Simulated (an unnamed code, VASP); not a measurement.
## NiHO2 (NiHO2 monolayer): VASP beside the unnamed code

One calculation is typed for both programs; each brings its own data sets. How far apart do they land? The cell is taken from a series of runs on this material, whose earlier steps may have relaxed, scaled, displaced or heated it; both programs get it as it stands.

Program: the unnamed code. Level of theory: plane waves, with VASP 6.6.1 beside it; PBEsol, DFT+U. Results are calculated unless marked as measured.

## 1. Starting point

The cell holds 16 atoms: 4 Ni, 8 O and 4 H. Its edges and angles: a = 2.979 Å, b = 11.914 Å, c = 17.990 Å, α = 90.0°, β = 90.0°, γ = 120.0°. It derives from NiHO2. One layer cut from the bulk crystal, unrelaxed. Vacuum lies along c.

## 2. The unnamed code: single point, PBEsol, DFT+U

The unnamed code runs on its default PAW (the set named soft_2) files.

A single point takes one fixed geometry, so differences don't come from the geometry; what else differs is listed under the comparison.

input.yaml

```yaml
crystal:
  lattice:
    - [2.978559138, 2.89e-07, 0.0]
    - [-5.957119276, 10.318030944, 0.0]
    - [0.0, 0.0, 17.990392]
  atoms:
    - { symbol: Ni, position: [0.666667, 0.08333325, 0.472014], spin: 2.0 }
    - { symbol: Ni, position: [0.666667, 0.33333325, 0.472014], spin: 2.0 }
    - { symbol: Ni, position: [0.666667, 0.58333325, 0.472014], spin: -2.0 }
    - { symbol: Ni, position: [0.666667, 0.83333325, 0.472014], spin: -2.0 }
    - { symbol: O, position: [3.33e-07, 0.249999917, 0.416889] }
    - { symbol: O, position: [3.33e-07, 0.499999917, 0.416889] }
    - { symbol: O, position: [3.33e-07, 0.749999917, 0.416889] }
    - { symbol: O, position: [3.33e-07, 0.999999917, 0.416889] }
    - { symbol: O, position: [0.333333667, 0.166666583, 0.528454] }
    - { symbol: O, position: [0.333333667, 0.416666583, 0.528454] }
    - { symbol: O, position: [0.333333667, 0.666666583, 0.528454] }
    - { symbol: O, position: [0.333333667, 0.916666583, 0.528454] }
    - { symbol: H, position: [0.333333667, 0.166666583, 0.583111] }
    - { symbol: H, position: [0.333333667, 0.416666583, 0.583111] }
    - { symbol: H, position: [0.333333667, 0.666666583, 0.583111] }
    - { symbol: H, position: [0.333333667, 0.916666583, 0.583111] }
magnetization:
  spin_polarized: true
kpoints:
  mp_grid: { grid: [16, 4, 1] }
hamiltonian:
  xc: pbesol
  hubbard:
    sites:
      - { species: Ni, l: d, u_eff: 1.2 }
      - { site: 0, l: d, u_eff: 1.2, starting_ns: [{ spin: up, occupation_matrix: ni1_major }, { spin: down, occupation_matrix: ni1_minor }] }
      - { site: 1, l: d, u_eff: 1.2, starting_ns: [{ spin: up, occupation_matrix: ni1_major }, { spin: down, occupation_matrix: ni1_minor }] }
      - { site: 2, l: d, u_eff: 1.2, starting_ns: [{ spin: up, occupation_matrix: ni1_minor }, { spin: down, occupation_matrix: ni1_major }] }
      - { site: 3, l: d, u_eff: 1.2, starting_ns: [{ spin: up, occupation_matrix: ni1_minor }, { spin: down, occupation_matrix: ni1_major }] }
    projectors: ortho-atomic
    occupation_matrices:
      ni1_major:
        matrix:
          - [0.993, 0.0, 0.0, 0.0, 0.0]
          - [0.0, 0.875, 0.0, 0.0, 0.079]
          - [0.0, 0.0, 0.875, 0.079, 0.0]
          - [0.0, 0.0, 0.079, 0.928, 0.0]
          - [0.0, 0.079, 0.0, 0.0, 0.928]
      ni1_minor:
        matrix:
          - [0.987, 0.0, 0.0, 0.0, 0.0]
          - [0.0, 0.629, 0.0, 0.0, 0.283]
          - [0.0, 0.0, 0.629, 0.283, 0.0]
          - [0.0, 0.0, 0.283, 0.763, 0.0]
          - [0.0, 0.283, 0.0, 0.0, 0.763]
scf:
  occupations: { method: fermi_dirac, width: 0.05 }
output:
  eigenvalues: true
```

Run with:

```bash
dft run input.yaml --threads 4 --pin off --max-ram 8192MiB --backend cpu --events-out ev --progress --plain --runs-dir out
```

Numbers of over 12 decimals in the logs are rounded to 6 here.

The log of the run:

```text
Engine: dft, aarch64-unknown-linux-gnu
Pseudopotentials: kind: paw
Pseudopotential: Ni, paw, valence charge 18, recommended cutoff 420 eV (normal), Ni.paw
Pseudopotential: O, paw, valence charge 6, recommended cutoff 420 eV (normal), O.paw
Pseudopotential: H, paw, valence charge 1, recommended cutoff 420 eV (normal), H.paw
Functional definition: PBEsol
  exchange = pbesol_x
  correlation = pbesol_c
Crystal: 16 atoms, lattice volume = 552.896 Å³
Basis set: ecut = 420 eV, 10683 PW (Γ)
Bands: 82, of which v1, the nominal top of the filled ones, is band 62 counted from 1 (61 counted from 0)
Symmetry: 2 space group operations
Space group: Pm (ITA 6), of the structure as read, at distance tolerance 8.2e-5 Å
Magnetic group: BNS 6.21 (UNI 28), of the structure as read, at distance tolerance 8.2e-5 Å
k-points: 23 of 64 (time reversal used)
Non-local potential: Ni, projectors of the file, l = 0: 3, l = 1: 2, l = 2: 3, l = 3: 1
Non-local potential: O, projectors of the file, l = 0: 2, l = 1: 2, l = 2: 1
Non-local potential: H, projectors of the file, l = 0: 2, l = 1: 1
PAW form: soft (Blöchl's): semilocal exchange-correlation on the pseudo side does not see the compensation charge
PAW frozen core: Ni, regenerated for the run's functional, and the local potential with it (the file was generated under x = pbe(κ = 0.804, μ = 0.219515), c = pbe(β = 0.066725))
PAW frozen core: O, regenerated for the run's functional, and the local potential with it (the file was generated under x = pbe(κ = 0.804, μ = 0.219515), c = pbe(β = 0.066725))
PAW one-centre angular grid: Ni, 590 points (default); XC on 64 Gauss nodes
PAW one-centre angular grid: O, 110 points (default); XC on 64 Gauss nodes
PAW one-centre angular grid: H, 110 points (default); XC on 64 Gauss nodes
Initial density: superposition of atomic densities (neutral atoms: chi_scale 0, normalization atom)
Starting moments: Σ|m| = 8 μB on 4 of 16 sites
Starting magnetic order: antiferromagnet; a translation exchanges its spin sublattices: spin-degenerate at every k-point
Initial wavefunctions: pseudopotential atomic-orbital guess
Functional: x = pbesol(κ = 0.804, μ = 0.123457), c = pbesol(β = 0.046)
SCF iter   1: F=—  HF=-27763.055139 eV  |F-HF|=—  |Δ(HF+E_count)|=         —  Δρ=4.73e-2 (↑4.73e-2 ↓4.73e-2)  dr2=3.47e1  dr2_m=3.50e0  M=0.000 μB ∫|m|=5.184 μB  β_m=0.30  ethr=3.10e-3  ⟨swp⟩=7.0  Hψ=8155  notcnv=0  defer=65
preconditioner: auto → none  [metal: Δε(μ)=0.028 eV  Ē_g=13.139 eV  σ=0.050 eV  W_gap=0.14  n_scr=68 (ndim 8)  ℏωp=15.1 eV  f_vac=0.697  D(μ)=14.49/eV (n_scr^D=76)  sad-step TF]
SCF iter   2: F=—  HF=-27759.672977 eV  |F-HF|=—  |Δ(HF+E_count)|=    3.38e0  Δρ=3.83e-2 (↑3.83e-2 ↓3.83e-2)  dr2=1.32e1  dr2_m=4.13e0  M=0.000 μB ∫|m|=4.373 μB  β_m=0.30  ethr=3.10e-3  ⟨swp⟩=3.0  Hψ=3473  notcnv=0  defer=322
SCF iter   3: F=—  HF=-27757.372272 eV  |F-HF|=—  |Δ(HF+E_count)|=    2.30e0  Δρ=2.66e-2 (↑2.66e-2 ↓2.66e-2)  dr2=6.36e0  dr2_m=1.54e0  M=0.000 μB ∫|m|=4.831 μB  β_m=0.30  ethr=3.10e-3  ⟨swp⟩=3.6  Hψ=3878  notcnv=0  defer=241
SCF iter   4: F=—  HF=-27758.108526 eV  |F-HF|=—  |Δ(HF+E_count)|=   7.36e-1  Δρ=4.38e-2 (↑4.38e-2 ↓4.38e-2)  dr2=2.57e1  dr2_m=3.11e0  M=0.000 μB ∫|m|=5.024 μB  β_m=0.30  ethr=3.10e-3  ⟨swp⟩=2.3  Hψ=2943  notcnv=0  defer=254
SCF iter   5: F=—  HF=-27756.885387 eV  |F-HF|=—  |Δ(HF+E_count)|=    1.22e0  Δρ=1.61e-2 (↑1.61e-2 ↓1.61e-2)  dr2=1.88e0  dr2_m=7.01e-1  M=0.000 μB ∫|m|=4.445 μB  β_m=0.30  ethr=3.10e-3  ⟨swp⟩=2.1  Hψ=2336  notcnv=0  defer=254
SCF iter   6: F=—  HF=-27756.852841 eV  |F-HF|=—  |Δ(HF+E_count)|=   3.25e-2  Δρ=9.98e-3 (↑9.98e-3 ↓9.98e-3)  dr2=9.13e-1  dr2_m=3.00e-1  M=0.000 μB ∫|m|=4.459 μB  β_m=1.00  ethr=1.51e-3  ⟨swp⟩=2.4  Hψ=2295  notcnv=0  defer=238
SCF iter   7: F=—  HF=-27756.806167 eV  |F-HF|=—  |Δ(HF+E_count)|=   4.67e-2  Δρ=4.83e-3 (↑4.83e-3 ↓4.83e-3)  dr2=4.06e-1  dr2_m=1.80e-2  M=0.000 μB ∫|m|=4.553 μB  β_m=0.30  ethr=7.36e-4  ⟨swp⟩=2.0  Hψ=1931  notcnv=0  defer=236
SCF iter   8: F=—  HF=-27756.825781 eV  |F-HF|=—  |Δ(HF+E_count)|=   1.96e-2  Δρ=2.11e-3 (↑2.11e-3 ↓2.11e-3)  dr2=5.00e-2  dr2_m=1.12e-2  M=0.000 μB ∫|m|=4.497 μB  β_m=0.30  ethr=3.27e-4  ⟨swp⟩=2.2  Hψ=2072  notcnv=0  defer=232
SCF iter   9: F=—  HF=-27756.840651 eV  |F-HF|=—  |Δ(HF+E_count)|=   1.49e-2  Δρ=1.84e-3 (↑1.84e-3 ↓1.84e-3)  dr2=2.63e-2  dr2_m=9.11e-3  M=0.000 μB ∫|m|=4.476 μB  β_m=0.30  ethr=4.03e-5  ⟨swp⟩=2.3  Hψ=2437  notcnv=0  defer=225
SCF iter  10: F=—  HF=-27756.848382 eV  |F-HF|=—  |Δ(HF+E_count)|=   7.73e-3  Δρ=8.27e-4 (↑8.27e-4 ↓8.27e-4)  dr2=4.82e-3  dr2_m=2.18e-3  M=0.000 μB ∫|m|=4.485 μB  β_m=0.30  ethr=2.12e-5  ⟨swp⟩=2.1  Hψ=2087  notcnv=0  defer=225
[...]
SCF iter  25: F=—  HF=-27756.860339 eV  |F-HF|=—  |Δ(HF+E_count)|=   1.28e-5  Δρ=1.33e-4 (↑1.33e-4 ↓1.33e-4)  dr2=2.45e-4  dr2_m=2.43e-5  M=0.000 μB ∫|m|=4.482 μB  β_m=0.41  ethr=2.67e-8  ⟨swp⟩=2.0  Hψ=2720  notcnv=0  defer=217  recentre
SCF iter  26: F=—  HF=-27756.860327 eV  |F-HF|=—  |Δ(HF+E_count)|=   1.19e-5  Δρ=3.01e-5 (↑3.01e-5 ↓3.01e-5)  dr2=1.84e-5  dr2_m=4.36e-7  M=0.000 μB ∫|m|=4.480 μB  β_m=0.34  ethr=2.67e-8  ⟨swp⟩=2.1  Hψ=2700  notcnv=0  defer=217
SCF iter  27: F=—  HF=-27756.860326 eV  |F-HF|=—  |Δ(HF+E_count)|=   1.10e-6  Δρ=1.79e-5 (↑1.79e-5 ↓1.79e-5)  dr2=6.48e-6  dr2_m=6.30e-7  M=0.000 μB ∫|m|=4.481 μB  β_m=0.27  ethr=1.49e-8  ⟨swp⟩=2.5  Hψ=2238  notcnv=0  defer=217
SCF iter  28: F=—  HF=-27756.860326 eV  |F-HF|=—  |Δ(HF+E_count)|=   4.35e-7  Δρ=9.63e-6 (↑9.63e-6 ↓9.63e-6)  dr2=5.68e-7  dr2_m=3.51e-7  M=0.000 μB ∫|m|=4.481 μB  β_m=0.47  ethr=5.22e-9  ⟨swp⟩=1.4  Hψ=1698  notcnv=0  defer=217
SCF iter  29: F=—  HF=-27756.860326 eV  |F-HF|=—  |Δ(HF+E_count)|=   2.41e-7  Δρ=9.55e-6 (↑9.55e-6 ↓9.55e-6)  dr2=1.49e-6  dr2_m=1.35e-7  M=0.000 μB ∫|m|=4.481 μB  β_m=0.47  ethr=4.58e-10  ⟨swp⟩=2.0  Hψ=2649  notcnv=0  defer=217
SCF iter  30: F=—  HF=-27756.860326 eV  |F-HF|=—  |Δ(HF+E_count)|=   1.50e-7  Δρ=1.55e-5 (↑1.55e-5 ↓1.55e-5)  dr2=3.33e-6  dr2_m=3.90e-7  M=0.000 μB ∫|m|=4.481 μB  β_m=0.34  ethr=4.58e-10  ⟨swp⟩=2.0  Hψ=2825  notcnv=0  defer=217  recentre
SCF iter  31: F=—  HF=-27756.860326 eV  |F-HF|=—  |Δ(HF+E_count)|=   1.61e-7  Δρ=3.74e-6 (↑3.74e-6 ↓3.74e-6)  dr2=1.29e-7  dr2_m=3.65e-8  M=0.000 μB ∫|m|=4.480 μB  β_m=0.42  ethr=4.58e-10  ⟨swp⟩=2.0  Hψ=2279  notcnv=0  defer=217
SCF iter  32: F=—  HF=-27756.860326 eV  |F-HF|=—  |Δ(HF+E_count)|=   4.24e-8  Δρ=3.94e-6 (↑3.94e-6 ↓3.94e-6)  dr2=1.81e-7  dr2_m=3.38e-8  M=0.000 μB ∫|m|=4.480 μB  β_m=0.44  ethr=8.06e-11  ⟨swp⟩=17.8  Hψ=7958  notcnv=0
SCF iter  33: F=—  HF=-27756.860326 eV  |F-HF|=—  |Δ(HF+E_count)|=   3.26e-8  Δρ=3.89e-6 (↑3.89e-6 ↓3.89e-6)  dr2=2.30e-7  dr2_m=1.82e-8  M=0.000 μB ∫|m|=4.480 μB  β_m=0.29  ethr=1.04e-10  ⟨swp⟩=2.0  Hψ=2499  notcnv=0
SCF iter  34: F=-27756.860326 eV  HF=-27756.860326 eV  |F-HF|=5.31e-8  |Δ(HF+E_count)|=   1.97e-8  Δρ=2.27e-6 (↑2.27e-6 ↓2.27e-6)  dr2=5.72e-8  dr2_m=1.06e-8  M=0.000 μB ∫|m|=4.480 μB  ethr=8.06e-11  ⟨swp⟩=1.0  Hψ=4506  notcnv=0
SCF 1 converged in 34 iterations: F = -27756.860326 eV  dr2 = 5.72e-8
  greatest PAW one-centre occupation: 1.001 electrons in one spin orbital (limit 2), on the Ni atom at site 2 (counted from 0), in its partial waves of l = 1
SCF converged after 34 iterations
Magnetization: 0.0000 μB (62.0000 up, 62.0000 down)
Absolute magnetization: 4.4941 μB (∫|ρ↑−ρ↓|, with the PAW one-centre terms)
Spin contamination: 2.0135 ħ² per cell (⟨S²⟩ above its minimum at these occupations)
Per-site moments (μB) at R_I (Å): [(0.906410, 0.818870), (0.819697, 0.818870), (-0.906410, 0.818870), (-0.819697, 0.818870), (0.072312, 0.818870), (-0.101263, 0.818870), (-0.072312, 0.818870), (0.101263, 0.818870), (0.032398, 0.405612), (0.0082936, 0.405612), (-0.032398, 0.405612), (-0.0082936, 0.405612), (0.00373112, 0.405612), (0.00163993, 0.405612), (-0.00373112, 0.405612), (-0.00163993, 0.405612)]
Free energy (F): -27756.860326 eV
Harris-Foulkes:  -27756.860326 eV  (|F-HF|=5.31e-8)
Internal energy: -27756.785015 eV  (E = F + TS)
E sigma→0 (E₀):  -27756.822670 eV
Entropy (-TS):   -0.075311 eV (-4.707 meV/atom)
Fermi energy:    -1.553786 eV
--- Per-component energies (eV) ---
  E_band       = -3145.184253
  E_kinetic    = 2538.900348
  E_local      = -115717.534077  (includes V_loc(G=0)·N_el)
  E_nonlocal   = 2939.994814
  E_hartree    = 55336.327461
  E_xc         = -939.703902
  E_vxc        = -1209.327469  (∫ρ·V_xc dr)
  E_hubbard    = 2.073775  (on-site DFT+U / exact-exchange correction)
  E_vhub       = -15.933855  (the Hubbard potential's part of the band-sum identity)
  E_paw        = -7585.738420  (= ΣΔE_a)
  E_vpaw       = -2353.923888  (= ΣTr[D̂ρ^β])
  E_aug_tail   = 0.016782  (compensation charges beyond the density's cutoff)
  E_ewald      = 35667.806744
  E_core_change = 1.071459  (= ΣΔE_core)
  E_smearing   = -0.075311  (= −TS)
  E_closure    = -0.000000  (closes the sum)
  Σ components = -27756.860326   (vs F -27756.860326, Δ=0.00e0)
--- Specified on-site occupations, and those of the state reported ---
  electrons in the specified blocks: 33.4800 specified, 33.4691 found
  site 1 (l=d) ↑: largest change of an orbital's occupation 0.0553; electrons 4.5990 specified, 4.5814 found; spectral distance 0.0513
  site 3 (l=d) ↓: largest change of an orbital's occupation 0.0553; electrons 4.5990 specified, 4.5814 found; spectral distance 0.0513
  site 3 (l=d) ↑: largest change of an orbital's occupation 0.0371; electrons 3.7710 specified, 3.7854 found; spectral distance 0.0174
  site 1 (l=d) ↓: largest change of an orbital's occupation 0.0371; electrons 3.7710 specified, 3.7854 found; spectral distance 0.0174
  site 2 (l=d) ↓: largest change of an orbital's occupation 0.0360; electrons 4.5990 specified, 4.6226 found; spectral distance 0.0353
  site 0 (l=d) ↑: largest change of an orbital's occupation 0.0360; electrons 4.5990 specified, 4.6226 found; spectral distance 0.0353
  site 0 (l=d) ↓: largest change of an orbital's occupation 0.0198; electrons 3.7710 specified, 3.7452 found; spectral distance 0.0242
  site 2 (l=d) ↑: largest change of an orbital's occupation 0.0198; electrons 3.7710 specified, 3.7452 found; spectral distance 0.0242
--- Band table (eV; the first three rows and the last of 46) ---
  k-point 0 ↑: bands = [... 58 lower, -2.5637, -2.4043, -1.8529, -1.5366, -1.1373, -1.0418, -0.6936, -0.4624, ... 16 higher]
  k-point 1 ↑: bands = [... 58 lower, -2.5770, -2.3341, -1.8257, -1.4889, -1.1352, -1.0395, -0.6825, -0.4325, ... 16 higher]
  k-point 2 ↑: bands = [... 58 lower, -2.5632, -2.2991, -1.8011, -1.4315, -1.1333, -1.0373, -0.6592, -0.4637, ... 16 higher]
  k-point 22 ↓: bands = [... 58 lower, -2.7950, -2.6745, -1.7909, -1.7779, -1.4111, -1.3464, -0.5356, -0.4101, ... 16 higher]
Occupation matrices written to <dir>
```

The job ended after 64 s (4 threads of Arm Neoverse V1, shared host; peak memory 2.1 GiB).

[end of part 1 of 2]

[Lines on the potential files, build, host, timing and source positions are cut from VASP's logs without a mark.]

[Logs are printed without paths, hosts, clocks, repeated set-up lines and the standing remarks that a program may print on its own settings, such as how far it seeks lower states.]

[Hosts, paths, dates, database ids (printed as entryN), source tags and the programs' standing remarks are cut or masked in the printed files.]

[VASP runs that did not converge can be left out without a line of their own.]
